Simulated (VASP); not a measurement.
# NiAsRh (P4/nmm) in VASP: single point with PBEsol

Aim: the single point of NiAsRh with PBEsol.

All numbers are computed with VASP 6.6.1; they aren't measurements. Logs are shortened: lines on timing, memory, paths and dates and some standing lists are left out, and cuts for length are marked.

## (1) The structure

Symmetry: P4/nmm, No. 129, tetragonal system. The conventional cell has a = 3.559 Å, b = 3.559 Å, c = 6.102 Å, α = 90.00°, β = 90.00°, γ = 90.00°. Ni (site symmetry -4m2) has 4 As at 2.35 Å and 4 Ni at 2.52 Å as nearest neighbours. As (site symmetry 4mm) has 4 Ni at 2.35 Å and 5 Rh at 2.36 to 2.60 Å as nearest neighbours. Around Rh (site symmetry 4mm) lie 5 As at 2.36 to 2.60 Å.

## (2) Single point, PBEsol

INCAR

```
  ALGO = Normal
  EDIFF = 1E-6
  ENCUT = 520
  GGA = PS
  ISIF = 2
  ISMEAR = 0
  LASPH = T
  LCHARG = T
  LELF = T
  LREAL = F
  LVHAR = T
  LWAVE = F
  NBANDS = 39
  NELM = 60
  PREC = Accurate
  SIGMA = 0.1
```

KPOINTS

```
k-points
0
Gamma
  6 6 4
```

POSCAR

```
NiAsRh
1.0
    3.5589609307      0.0000000000      0.0000000000
    0.0000000000      3.5589609307      0.0000000000
    0.0000000000      0.0000000000      6.1019627690
Ni As Rh
2 2 2
Direct
    0.0000000000      0.0000000000      0.0000000000
    0.5000000000      0.5000000000      0.0000000000
    0.0000000000      0.5000000000      0.2516220585
    0.5000000000      0.0000000000      0.7483779415
    0.0000000000      0.5000000000      0.6383723224
    0.5000000000      0.0000000000      0.3616276776
```

Potentials or basis: VASP PAW PBE potentials, release 64 (Ni, As, Rh_pv).

Run with:

```sh
$ cat potpaw_PBE.64/Ni/POTCAR potpaw_PBE.64/As/POTCAR potpaw_PBE.64/Rh_pv/POTCAR > POTCAR
$ mpirun -np 1 vasp_std > vasp.out
```

OUTCAR:

```text
EDIFF = 1E-6
   ENCUT = 520
   GGA = PS
   ISIF = 2
   ISMEAR = 0
   LASPH = T
   LREAL = F
   NELM = 60
   PREC = Accurate

 ion  position               nearest neighbor table
   1  0.000  0.000  0.000-   3 2.35   4 2.35   3 2.35   4 2.35   2 2.52   2 2.52   2 2.52   2 2.52
                             5 2.83   6 2.83   6 2.83   5 2.83
   2  0.500  0.500  0.000-   3 2.35   4 2.35   4 2.35   3 2.35   1 2.52   1 2.52   1 2.52   1 2.52
                             5 2.83   6 2.83   5 2.83   6 2.83
   3  0.000  0.500  0.252-   1 2.35   2 2.35   1 2.35   2 2.35   5 2.36   6 2.60   6 2.60   6 2.60
                             6 2.60
   4  0.500  0.000  0.748-   1 2.35   2 2.35   2 2.35   1 2.35   6 2.36   5 2.60   5 2.60   5 2.60
                             5 2.60
   5  0.000  0.500  0.638-   3 2.36   4 2.60   4 2.60   4 2.60   4 2.60   1 2.83   2 2.83   2 2.83
                             1 2.83   6 3.03   6 3.03   6 3.03   6 3.03
   6  0.500  0.000  0.362-   4 2.36   3 2.60   3 2.60   3 2.60   3 2.60   1 2.83   1 2.83   2 2.83
                             2 2.83   5 3.03   5 3.03   5 3.03   5 3.03

  LATTYP: Found a simple tetragonal cell.
 ALAT       =     3.5589609307
 C/A-ratio  =     1.7145349128

  Lattice vectors:

 A1 = (   3.5589609307,   0.0000000000,   0.0000000000)
 A2 = (   0.0000000000,   3.5589609307,   0.0000000000)
 A3 = (   0.0000000000,   0.0000000000,   6.1019627690)

Analysis of symmetry for initial positions (statically):
=====================================================================
 Subroutine PRICEL returns:
 Original cell was already a primitive cell.

 Routine SETGRP: Setting up the symmetry group for a
 simple tetragonal supercell.

 Subroutine GETGRP returns: Found 16 space group operations
 (whereof  8 operations were pure point group operations)
 out of a pool of 16 trial point group operations.

The static configuration has the point symmetry D_2d.
 The point group associated with its full space group is D_4h.

Analysis of symmetry for dynamics (positions and initial velocities):
=====================================================================
 Subroutine PRICEL returns:
 Original cell was already a primitive cell.

 Routine SETGRP: Setting up the symmetry group for a
 simple tetragonal supercell.

 Subroutine GETGRP returns: Found 16 space group operations
 (whereof  8 operations were pure point group operations)
 out of a pool of 16 trial point group operations.

The dynamic configuration has the point symmetry D_2d.
 The point group associated with its full space group is D_4h.

 Subroutine INISYM returns: Found 16 space group operations
 (whereof  8 operations are pure point group operations),
 and found     1 'primitive' translations

----------------------------------------------------------------------------------------

                                     Primitive cell

  volume of cell :      77.2887

  direct lattice vectors                    reciprocal lattice vectors
     3.558960931  0.000000000  0.000000000     0.280980887  0.000000000  0.000000000
     0.000000000  3.558960931  0.000000000     0.000000000  0.280980887  0.000000000
     0.000000000  0.000000000  6.101962769     0.000000000  0.000000000  0.163881695

  length of vectors
     3.558960931  3.558960931  6.101962769     0.280980887  0.280980887  0.163881695

  position of ions in fractional coordinates (direct lattice)
     0.000000000  0.000000000  0.000000000
     0.500000000  0.500000000  0.000000000
     0.000000000  0.500000000  0.251622058
     0.500000000  0.000000000  0.748377942
     0.000000000  0.500000000  0.638372322
     0.500000000  0.000000000  0.361627678

  ion indices of the primitive-cell ions
   primitive index   ion index
                 1           1
                 2           2
                 3           3
                 4           4
                 5           5
                 6           6

----------------------------------------------------------------------------------------

 KPOINTS: k-points

Automatic generation of k-mesh.
 Grid dimensions read from file:
 generate k-points for:    6    6    4

 Generating k-lattice:

  Cartesian coordinates                     Fractional coordinates (reciprocal lattice)
     0.046830148  0.000000000  0.000000000     0.166666667  0.000000000  0.000000000
     0.000000000  0.046830148  0.000000000     0.000000000  0.166666667  0.000000000
     0.000000000  0.000000000  0.040970424     0.000000000  0.000000000  0.250000000

  Length of vectors
     0.046830148  0.046830148  0.040970424

  Shift w.r.t. Gamma in fractional coordinates (k-lattice)
     0.000000000  0.000000000  0.000000000

 Subroutine IBZKPT returns following result:
 ===========================================

 Found     30 irreducible k-points:

 Following reciprocal coordinates:
            Coordinates               Weight
  0.000000  0.000000  0.000000      1.000000
  0.166667  0.000000  0.000000      4.000000
  0.333333  0.000000  0.000000      4.000000
  0.500000  0.000000  0.000000      2.000000
  0.166667  0.166667  0.000000      4.000000
  0.333333  0.166667  0.000000      8.000000
[... 16 lines left out ...]
  0.333333  0.000000  0.500000      4.000000
  0.500000  0.000000  0.500000      2.000000
 [... further k-points ...]
   k-points           NKPTS =     30   k-points in BZ     NKDIM =     30   number of bands    NBANDS=     39
   number of dos      NEDOS =    301   number of ions     NIONS =      6
   total plane-waves  NPLWV =  37632
   dimension x,y,z NGX =    28 NGY =   28 NGZ =   48
   dimension x,y,z NGXF=    56 NGYF=   56 NGZF=   96
   ions per type =               2   2   2
   NGX,Y,Z   is equivalent  to a cutoff of  13.08, 13.08, 13.08 a.u.
   NGXF,Y,Z  is equivalent  to a cutoff of  26.16, 26.16, 26.15 a.u.
 SYSTEM =  unknown system
   PREC   = accura    normal or accurate (medium, high low for compatibility)
   ISTART =      0    job   : 0-new  1-cont  2-samecut
   ICHARG =      2    charge: 1-file 2-atom 10-const
   ISPIN  =      1    spin polarized calculation?
   LNONCOLLINEAR =      F non collinear calculations
   LSORBIT =      F    spin-orbit coupling
   LASPH  =      T    aspherical Exc in radial PAW
   ENCUT  =  520.0 eV  38.22 Ry    6.18 a.u.   6.62  6.62 11.35*2*pi/ulx,y,z
   NELM   =     60;   NELMIN=  2; NELMDL= -5     # of ELM steps
   EDIFF  = 0.1E-05   stopping-criterion for ELM
   LREAL  =      F    real-space projection
   EDIFFG = 0.1E-04   stopping-criterion for IOM
   NSW    =      0    number of steps for IOM
   IBRION =     -1    ionic relax: 0-MD 1-quasi-New 2-CG
   NFREE  =      0    steps in history (QN), initial steepest desc. (CG)
   ISIF   =      2    stress and relaxation
   ISYM   =      2    0-nonsym 1-usesym 2-fastsym
   POTIM  = 0.5000    time-step for ionic-motion
   TEBEG  =    0.0;   TEEND  =   0.0 temperature during run
   PSTRESS=    0.0 pullay stress
   NELECT =      60.0000    total number of electrons
   NUPDOWN=      -1.0000    fix difference up-down
   EMIN   =  10.00;   EMAX   =-10.00  energy-range for DOS
   EFERMI =   0.00;   METHOD = LEGACY
   ISMEAR =     0;   SIGMA  =   0.10  broadening in eV -4-tet -1-fermi 0-gaus
   EFERMI_NEDOS =   21; number of points for ismear=-14 and -15
   IALGO  =     38    algorithm
   IMIX   =      4    mixing-type and parameters
     AMIX     =   0.40;   BMIX     =  1.00
     AMIX_MAG =   1.60;   BMIX_MAG =  1.00
  volume/ion in A,a.u.               =      12.88        86.93
  Fermi-wavevector in a.u.,A,eV,Ry     =   1.504596  2.843274 30.800995  2.263809
  Thomas-Fermi vector in A             =   2.615555
   LORBIT       =      0    0 simple, 1 ext, 2 COOP (PROOUT), +10 PAW based schemes
   GGA     = PS    functional components
   LHFCALC =     F    Hartree Fock is set to
   AEXX    =    0.0000 exact exchange contribution
   IVDW    =     0    specifies the selected vdW correction
   LEPSILON=     F    determine dielectric tensor
   LRPA    =     F    only Hartree local field effects (RPA)
 non-spin polarized calculation
 Gauss-broadening in eV      SIGMA  =   0.10
  energy-cutoff  :      520.00
  volume of cell :       77.29
 maximum number of plane-waves:      2103
 NGX is ok and might be reduce to    28
   NGX = 13   NGY = 13   NGZ = 23

 number of electron      60.0000013 magnetization

 Free energy of the ion-electron system (eV)
  ---------------------------------------------------
  ext. energy  EPLUGINS =         0.00000000
  ---------------------------------------------------
  free energy    TOTEN  =       -41.40400164 eV

  energy without entropy =      -41.39538700  energy(sigma->0) =      -41.39969432

 E-fermi :  10.5782     XC(G=0): -13.1937

 val. band max:       10.5411896021   @ k =   0.0000   0.0000   0.2500
 cond. band min:      10.5881220904   @ k =   0.3333   0.3333   0.0000
 fundamental gap:      0.0469324883
 Fermi energy:        10.5782308585

 k-point     1 :       0.0000    0.0000    0.0000
  band No.  band energies     occupation
      1     -35.8758      2.00000
      2     -35.8216      2.00000
      3     -35.6693      2.00000
      4     -35.6693      2.00000
      5     -35.6015      2.00000
      6     -35.6015      2.00000
[... 31 lines left out ...]
     38      17.3642      0.00000
     39      17.4387      0.00000

 k-point     2 :       0.1667    0.0000    0.0000
  band No.  band energies     occupation
      1     -35.8736      2.00000
      2     -35.8281      2.00000
      3     -35.6664      2.00000
      4     -35.6641      2.00000
      5     -35.6091      2.00000
      6     -35.6054      2.00000
[... 31 lines left out ...]
     38      17.9513      0.00000
     39      18.1905      0.00000

 k-point     3 :       0.3333    0.0000    0.0000
  band No.  band energies     occupation
      1     -35.8674      2.00000
      2     -35.8426      2.00000
      3     -35.6584      2.00000
      4     -35.6505      2.00000
      5     -35.6269      2.00000
      6     -35.6166      2.00000
[... 832 lines left out ...]
 k-point    23 :       0.3333    0.0000    0.5000
  band No.  band energies     occupation
      1     -35.8673      2.00000
      2     -35.8428      2.00000
      3     -35.6583      2.00000
      4     -35.6505      2.00000
      5     -35.6268      2.00000
      6     -35.6165      2.00000
[... 31 lines left out ...]
     38      17.1906      0.00000
     39      18.1080      0.00000

 k-point    24 :       0.5000    0.0000    0.5000
  band No.  band energies     occupation
      1     -35.8571      2.00000
      2     -35.8571      2.00000
      3     -35.6450      2.00000
      4     -35.6450      2.00000
      5     -35.6329      2.00000
      6     -35.6329      2.00000
[... 31 lines left out ...]
     38      16.9797      0.00000
     39      18.1102      0.00000

 [... further k-points ...]
[... 5 lines left out ...]
  --------------------------------------------------------------------------------------
  -------------------------------------------------------------------------------------
  Total        0.2398367      0.2398367      0.3493815      0.0000000      0.0000000      0.0000000
  in kB        4.9717610      4.9717610      7.2425998      0.0000000      0.0000000      0.0000000
  external PRESSURE =       5.7287072 kB  Pullay stress =       0.0000000 kB

 VOLUME and BASIS-vectors are now :
 -----------------------------------------------------------------------------
  energy-cutoff  :      520.00
  volume of cell :       77.29
      direct lattice vectors                 reciprocal lattice vectors
     3.558960931  0.000000000  0.000000000     0.280980887  0.000000000  0.000000000
     0.000000000  3.558960931  0.000000000     0.000000000  0.280980887  0.000000000
     0.000000000  0.000000000  6.101962769     0.000000000  0.000000000  0.163881695

 POSITION                                       TOTAL-FORCE (eV/Angst)
 -----------------------------------------------------------------------------------
      0.00000      0.00000      0.00000         0.000000      0.000000      0.000000
      1.77948      1.77948      0.00000         0.000000     -0.000000      0.000000
      0.00000      1.77948      1.53539         0.000000     -0.000000      0.014457
      1.77948      0.00000      4.56657        -0.000000     -0.000000     -0.014457
      0.00000      1.77948      3.89532        -0.000000      0.000000      0.021450
      1.77948      0.00000      2.20664         0.000000     -0.000000     -0.021450
 -----------------------------------------------------------------------------------
    total drift:                                0.000000      0.000000      0.000000

  FREE ENERGIE OF THE ION-ELECTRON SYSTEM (eV)
  ---------------------------------------------------
  free  energy   TOTEN  =       -41.4040016442 eV

  energy  without entropy=      -41.3953870016  energy(sigma->0) =      -41.39969432
```

It took 58 s on 1 thread of AMD EPYC 9R45 (Zen 5), shared host; peak memory 0.2 GiB.

What came out:

```yaml
Free_energy: -41.4040 eV
Pressure: 0.6 GPa
Largest_force: 0.021 eV/Å
Band_gap_on_the_k_mesh: none (metal or under the smearing width)
```

Forces in eV/Å, atoms in the order of the input:
```
Ni   0.000  0.000  0.000
Ni   0.000  0.000  0.000
As   0.000  0.000  0.014
As   0.000  0.000 -0.014
Rh   0.000  0.000  0.021
Rh   0.000  0.000 -0.021
```

Levels at points of the mesh, in eV from the Fermi level:
| k point | band 28 | band 29 | band 30 | band 31 | band 32 | band 33 |
| --- | --- | --- | --- | --- | --- | --- |
| (0.00, 0.00, 0.00) | -1.05 | -1.01 | -1.01 | -0.42 | 2.36 | 2.60 |
| (0.50, 0.00, 0.00) | -1.26 | -0.86 | -0.86 | 0.59 | 0.59 | 3.38 |
| (0.50, 0.50, 0.00) | -1.04 | -0.29 | -0.29 | 0.91 | 0.91 | 1.27 |
| (0.00, 0.00, 0.50) | -0.95 | -0.42 | 1.01 | 1.01 | 1.50 | 1.50 |
| (0.50, 0.00, 0.50) | -1.06 | -0.89 | -0.89 | 1.70 | 1.70 | 3.47 |
| (0.50, 0.50, 0.50) | -1.03 | -0.71 | -0.71 | 1.07 | 1.07 | 1.07 |

Caveat: the PAW data sets were made with another functional, which shifts forces and pressure a little.
